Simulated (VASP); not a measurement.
# MoPdRu2 (P-6m2) in VASP: single point with PBEsol

Aim: the single point of MoPdRu2 with PBEsol.

All numbers are computed with VASP 6.6.1; they aren't measurements. Logs are shortened: lines on timing, memory, paths and dates and some standing lists are left out, and cuts for length are marked.

### Step 1. The cell of the first run

Symmetry: P-6m2, No. 187, hexagonal system. The conventional cell has a = 2.702 Å, b = 2.702 Å, c = 8.932 Å, α = 90.00°, β = 90.00°, γ = 120.00°. Within 3.2 Å of Mo (site symmetry -6m2) lie 6 Ru at 2.39 Å and 6 Mo at 2.70 Å. Ru (site symmetry 3m) has 3 Mo at 2.39 Å and 6 Ru at 2.70 Å and 3 Pd at 3.08 Å within 3.2 Å. Pd (site symmetry -6m2) has 6 Pd at 2.70 Å and 6 Ru at 3.08 Å within 3.6 Å.

### Step 2. Single point, PBEsol (strained and its atoms moved)

The input, INCAR:

```
  PREC = Accurate
  ENCUT = 520
  EDIFF = 1E-6
  ISMEAR = 0
  SIGMA = 0.1
  LREAL = False
  LASPH = True
  NELM = 80
  ALGO = Fast
  ISIF = 2
  LWAVE = False
  LCHARG = True
  GGA = PS
  LELF = True
  LVHAR = True
  NBANDS = 34
```

The input, KPOINTS:

```
regular mesh
0
Gamma
  18 18 6
```

The input, POSCAR:

```
MoPdRu2
1.0
    2.7017690563      0.0000000000      0.0000000000
   -1.3508845281      2.3398006378      0.0000000000
    0.0000000000      0.0000000000      8.9316617856
Mo Ru Pd
1 2 1
Direct
    0.0000000000      0.0000000000      0.0000000000
    0.6666666700      0.3333333300      0.2024020506
    0.6666666700      0.3333333300      0.7975979494
    0.0000000000      0.0000000000      0.5000000000
```

Potentials or basis: VASP PAW PBE potentials, release 64 (Mo_sv, Ru_pv, Pd).

Command:

```console
$ cat potpaw_PBE.64/Mo_sv/POTCAR potpaw_PBE.64/Ru_pv/POTCAR potpaw_PBE.64/Pd/POTCAR > POTCAR
$ mpirun -np 1 vasp_std > vasp.out
```

OUTCAR:

```text
PREC = Accurate
   ENCUT = 520
   EDIFF = 1E-6
   ISMEAR = 0
   LREAL = False
   LASPH = True
   NELM = 80
   ISIF = 2
   GGA = PS

 ion  position               nearest neighbor table
   1  0.000  0.000  0.000-   2 2.39   3 2.39   2 2.39   3 2.39   2 2.39   3 2.39
   2  0.667  0.333  0.202-   1 2.39   1 2.39   1 2.39   4 3.08   4 3.08   4 3.08
   3  0.667  0.333  0.798-   1 2.39   1 2.39   1 2.39   4 3.08   4 3.08   4 3.08
   4  0.000  0.000  0.500-   2 3.08   3 3.08   2 3.08   3 3.08   2 3.08   3 3.08

  LATTYP: Found a hexagonal cell.
 ALAT       =     2.7017690563
 C/A-ratio  =     3.3058568662

  Lattice vectors:

 A1 = (   2.7017690563,   0.0000000000,   0.0000000000)
 A2 = (  -1.3508845281,   2.3398006378,   0.0000000000)
 A3 = (   0.0000000000,   0.0000000000,   8.9316617856)

Analysis of symmetry for initial positions (statically):
=====================================================================
 Subroutine PRICEL returns:
 Original cell was already a primitive cell.

 Routine SETGRP: Setting up the symmetry group for a
 hexagonal supercell.

 Subroutine GETGRP returns: Found 12 space group operations
 (whereof 12 operations were pure point group operations)
 out of a pool of 24 trial point group operations.

The static configuration has the point symmetry D_3h.

Analysis of symmetry for dynamics (positions and initial velocities):
=====================================================================
 Subroutine PRICEL returns:
 Original cell was already a primitive cell.

 Routine SETGRP: Setting up the symmetry group for a
 hexagonal supercell.

 Subroutine GETGRP returns: Found 12 space group operations
 (whereof 12 operations were pure point group operations)
 out of a pool of 24 trial point group operations.

The dynamic configuration has the point symmetry D_3h.

 Subroutine INISYM returns: Found 12 space group operations
 (whereof 12 operations are pure point group operations),
 and found     1 'primitive' translations

----------------------------------------------------------------------------------------

                                     Primitive cell

  volume of cell :      56.4624

  direct lattice vectors                    reciprocal lattice vectors
     2.701769056  0.000000000  0.000000000     0.370127860  0.213693420  0.000000000
    -1.350884528  2.339800638  0.000000000     0.000000000  0.427386840  0.000000000
     0.000000000  0.000000000  8.931661786     0.000000000  0.000000000  0.111961248

  length of vectors
     2.701769056  2.701769056  8.931661786     0.427386840  0.427386840  0.111961248

  position of ions in fractional coordinates (direct lattice)
     0.000000000  0.000000000  0.000000000
     0.666666670  0.333333330  0.202402051
     0.666666670  0.333333330  0.797597949
     0.000000000  0.000000000  0.500000000

  ion indices of the primitive-cell ions
   primitive index   ion index
                 1           1
                 2           2
                 3           3
                 4           4

----------------------------------------------------------------------------------------

 KPOINTS: regular mesh

Automatic generation of k-mesh.
 Grid dimensions read from file:
 generate k-points for:   18   18    6

 Generating k-lattice:

  Cartesian coordinates                     Fractional coordinates (reciprocal lattice)
     0.020562659  0.011871857  0.000000000     0.055555556  0.000000000  0.000000000
     0.000000000  0.023743713  0.000000000     0.000000000  0.055555556  0.000000000
     0.000000000  0.000000000  0.018660208     0.000000000  0.000000000  0.166666667

  Length of vectors
     0.023743713  0.023743713  0.018660208

  Shift w.r.t. Gamma in fractional coordinates (k-lattice)
     0.000000000  0.000000000  0.000000000

 Subroutine IBZKPT returns following result:
 ===========================================

 Found    148 irreducible k-points:

 Following reciprocal coordinates:
            Coordinates               Weight
  0.000000  0.000000  0.000000      1.000000
  0.055556  0.000000  0.000000      6.000000
  0.111111  0.000000  0.000000      6.000000
  0.166667 -0.000000  0.000000      6.000000
  0.222222 -0.000000  0.000000      6.000000
  0.277778  0.000000  0.000000      6.000000
[... 16 lines left out ...]
  0.333333  0.111111  0.000000     12.000000
  0.388889  0.111111  0.000000     12.000000
 [... further k-points ...]
   k-points           NKPTS =    148   k-points in BZ     NKDIM =    148   number of bands    NBANDS=     34
   number of dos      NEDOS =    301   number of ions     NIONS =      4
   total plane-waves  NPLWV =  28000
   dimension x,y,z NGX =    20 NGY =   20 NGZ =   70
   dimension x,y,z NGXF=    40 NGYF=   40 NGZF=  140
   ions per type =               1   2   1
   NGX,Y,Z   is equivalent  to a cutoff of  12.31, 12.31, 13.03 a.u.
   NGXF,Y,Z  is equivalent  to a cutoff of  24.61, 24.61, 26.06 a.u.
 SYSTEM =  unknown system
   PREC   = accura    normal or accurate (medium, high low for compatibility)
   ISTART =      0    job   : 0-new  1-cont  2-samecut
   ICHARG =      2    charge: 1-file 2-atom 10-const
   ISPIN  =      1    spin polarized calculation?
   LNONCOLLINEAR =      F non collinear calculations
   LSORBIT =      F    spin-orbit coupling
   LASPH  =      T    aspherical Exc in radial PAW
   ENCUT  =  520.0 eV  38.22 Ry    6.18 a.u.   5.02  5.02 16.61*2*pi/ulx,y,z
   NELM   =     80;   NELMIN=  2; NELMDL= -5     # of ELM steps
   EDIFF  = 0.1E-05   stopping-criterion for ELM
   LREAL  =      F    real-space projection
   EDIFFG = 0.1E-04   stopping-criterion for IOM
   NSW    =      0    number of steps for IOM
   IBRION =     -1    ionic relax: 0-MD 1-quasi-New 2-CG
   NFREE  =      0    steps in history (QN), initial steepest desc. (CG)
   ISIF   =      2    stress and relaxation
   ISYM   =      2    0-nonsym 1-usesym 2-fastsym
   POTIM  = 0.5000    time-step for ionic-motion
   TEBEG  =    0.0;   TEEND  =   0.0 temperature during run
   PSTRESS=    0.0 pullay stress
   NELECT =      52.0000    total number of electrons
   NUPDOWN=      -1.0000    fix difference up-down
   EMIN   =  10.00;   EMAX   =-10.00  energy-range for DOS
   EFERMI =   0.00;   METHOD = LEGACY
   ISMEAR =     0;   SIGMA  =   0.10  broadening in eV -4-tet -1-fermi 0-gaus
   EFERMI_NEDOS =   21; number of points for ismear=-14 and -15
   IALGO  =     68    algorithm
   IMIX   =      4    mixing-type and parameters
     AMIX     =   0.40;   BMIX     =  1.00
     AMIX_MAG =   1.60;   BMIX_MAG =  1.00
  volume/ion in A,a.u.               =      14.12        95.26
  Fermi-wavevector in a.u.,A,eV,Ry     =   1.592781  3.009920 34.517333  2.536952
  Thomas-Fermi vector in A             =   2.691113
   LORBIT       =      0    0 simple, 1 ext, 2 COOP (PROOUT), +10 PAW based schemes
   GGA     = PS    functional components
   LHFCALC =     F    Hartree Fock is set to
   AEXX    =    0.0000 exact exchange contribution
   IVDW    =     0    specifies the selected vdW correction
   LEPSILON=     F    determine dielectric tensor
   LRPA    =     F    only Hartree local field effects (RPA)
 non-spin polarized calculation
 RMM-DIIS sequential band-by-band and
 Gauss-broadening in eV      SIGMA  =   0.10
  energy-cutoff  :      520.00
  volume of cell :       56.46
 maximum number of plane-waves:      1548
 NGX is ok and might be reduce to    20
   NGX =  9   NGY =  9   NGZ = 33

 number of electron      52.0000006 magnetization

 Free energy of the ion-electron system (eV)
  ---------------------------------------------------
  ext. energy  EPLUGINS =         0.00000000
  ---------------------------------------------------
  free energy    TOTEN  =       -35.67107011 eV

  energy without entropy =      -35.65276279  energy(sigma->0) =      -35.66191645

 E-fermi :  11.8661     XC(G=0): -13.7887

 val. band max:       11.8622558994   @ k =   0.3889   0.1111   0.1667
 cond. band min:      11.8700153278   @ k =   0.2778   0.0000   0.0000
 fundamental gap:      0.0077594284
 Fermi energy:        11.8660649320

 k-point     1 :       0.0000    0.0000    0.0000
  band No.  band energies     occupation
      1     -48.8416      2.00000
      2     -30.8892      2.00000
      3     -30.7194      2.00000
      4     -30.3404      2.00000
      5     -30.3404      2.00000
      6     -30.3333      2.00000
[... 26 lines left out ...]
     33      15.8796      0.00000
     34      15.8796      0.00000

 k-point     2 :       0.0556    0.0000    0.0000
  band No.  band energies     occupation
      1     -48.8334      2.00000
      2     -30.8832      2.00000
      3     -30.7193      2.00000
      4     -30.3644      2.00000
      5     -30.3595      2.00000
      6     -30.3465      2.00000
[... 26 lines left out ...]
     33      15.9177      0.00000
     34      16.5142      0.00000

 k-point     3 :       0.1111    0.0000    0.0000
  band No.  band energies     occupation
      1     -48.8099      2.00000
      2     -30.8660      2.00000
      3     -30.7191      2.00000
      4     -30.4341      2.00000
      5     -30.4332      2.00000
      6     -30.3639      2.00000
[... 26 lines left out ...]
     33      16.0159      0.00000
     34      17.6029      0.00000
[... 704 lines left out ...]
 k-point    23 :       0.3333    0.1111    0.0000
  band No.  band energies     occupation
      1     -48.5871      2.00000
      2     -31.0700      2.00000
      3     -31.0098      2.00000
      4     -30.7206      2.00000
      5     -30.6778      2.00000
      6     -30.5674      2.00000
[... 26 lines left out ...]
     33      17.0628      0.00000
     34      20.9975      0.00000

 k-point    24 :       0.3889    0.1111    0.0000
  band No.  band energies     occupation
      1     -48.5639      2.00000
      2     -31.1283      2.00000
      3     -31.0661      2.00000
      4     -30.7216      2.00000
      5     -30.6614      2.00000
      6     -30.5888      2.00000
[... 26 lines left out ...]
     33      17.7887      0.00000
     34      19.8653      0.00000

 [... further k-points ...]

------------------------ aborting loop because EDIFF is reached ----------------------------------------

  FORCE on cell =-STRESS in cart. coord.  units (eV):
  Direction    XX          YY          ZZ          XY          YZ          ZX
  --------------------------------------------------------------------------------------
  -------------------------------------------------------------------------------------
  Total       10.0433179     10.0433179     14.1950520      0.0000000      0.0000000      0.0000000
  in kB      284.9892281    284.9892280    402.7988506      0.0000000      0.0000000      0.0000000
  external PRESSURE =     324.2591022 kB  Pullay stress =       0.0000000 kB

 VOLUME and BASIS-vectors are now :
 -----------------------------------------------------------------------------
  energy-cutoff  :      520.00
  volume of cell :       56.46
      direct lattice vectors                 reciprocal lattice vectors
     2.701769056  0.000000000  0.000000000     0.370127860  0.213693420  0.000000000
    -1.350884528  2.339800638  0.000000000     0.000000000  0.427386840  0.000000000
     0.000000000  0.000000000  8.931661786     0.000000000  0.000000000  0.111961248

 POSITION                                       TOTAL-FORCE (eV/Angst)
 -----------------------------------------------------------------------------------
      0.00000      0.00000      0.00000        -0.000000      0.000000      0.000000
      1.35088      0.77993      1.80779         0.000000     -0.000000      6.239431
      1.35088      0.77993      7.12388        -0.000000      0.000000     -6.239431
      0.00000      0.00000      4.46583        -0.000000     -0.000000      0.000000
 -----------------------------------------------------------------------------------
    total drift:                               -0.000024      0.000014      0.000000

  FREE ENERGIE OF THE ION-ELECTRON SYSTEM (eV)
  ---------------------------------------------------
  free  energy   TOTEN  =       -35.6710701137 eV

  energy  without entropy=      -35.6527627871  energy(sigma->0) =      -35.66191645
```

It took 9.1 min on 1 thread of Intel Xeon 8259CL, shared host; peak memory 0.38 GiB.

Results:

| Item | Value |
| --- | --- |
| Free energy | -35.6711 eV |
| Pressure | 32.4 GPa |
| Largest force | 6.239 eV/Å |
| Band gap on the k mesh | zero (bands 26 and 27 overlap by 2.49 eV) |

Forces on the atoms (eV/Å):
```
Mo   0.000  0.000  0.000
Ru   0.000  0.000  6.239
Ru   0.000  0.000 -6.239
Pd   0.000  0.000  0.000
```

Stress tensor (GPa, compression positive):
```
28.50  0.00  0.00
 0.00 28.50  0.00
 0.00  0.00 40.28
```

Caveat: the cell differs from its parent crystal (strained and its atoms moved); the stress differs along the axes, from 28 to 40 GPa; the PAW data sets were made with another functional, which shifts forces and pressure a little.
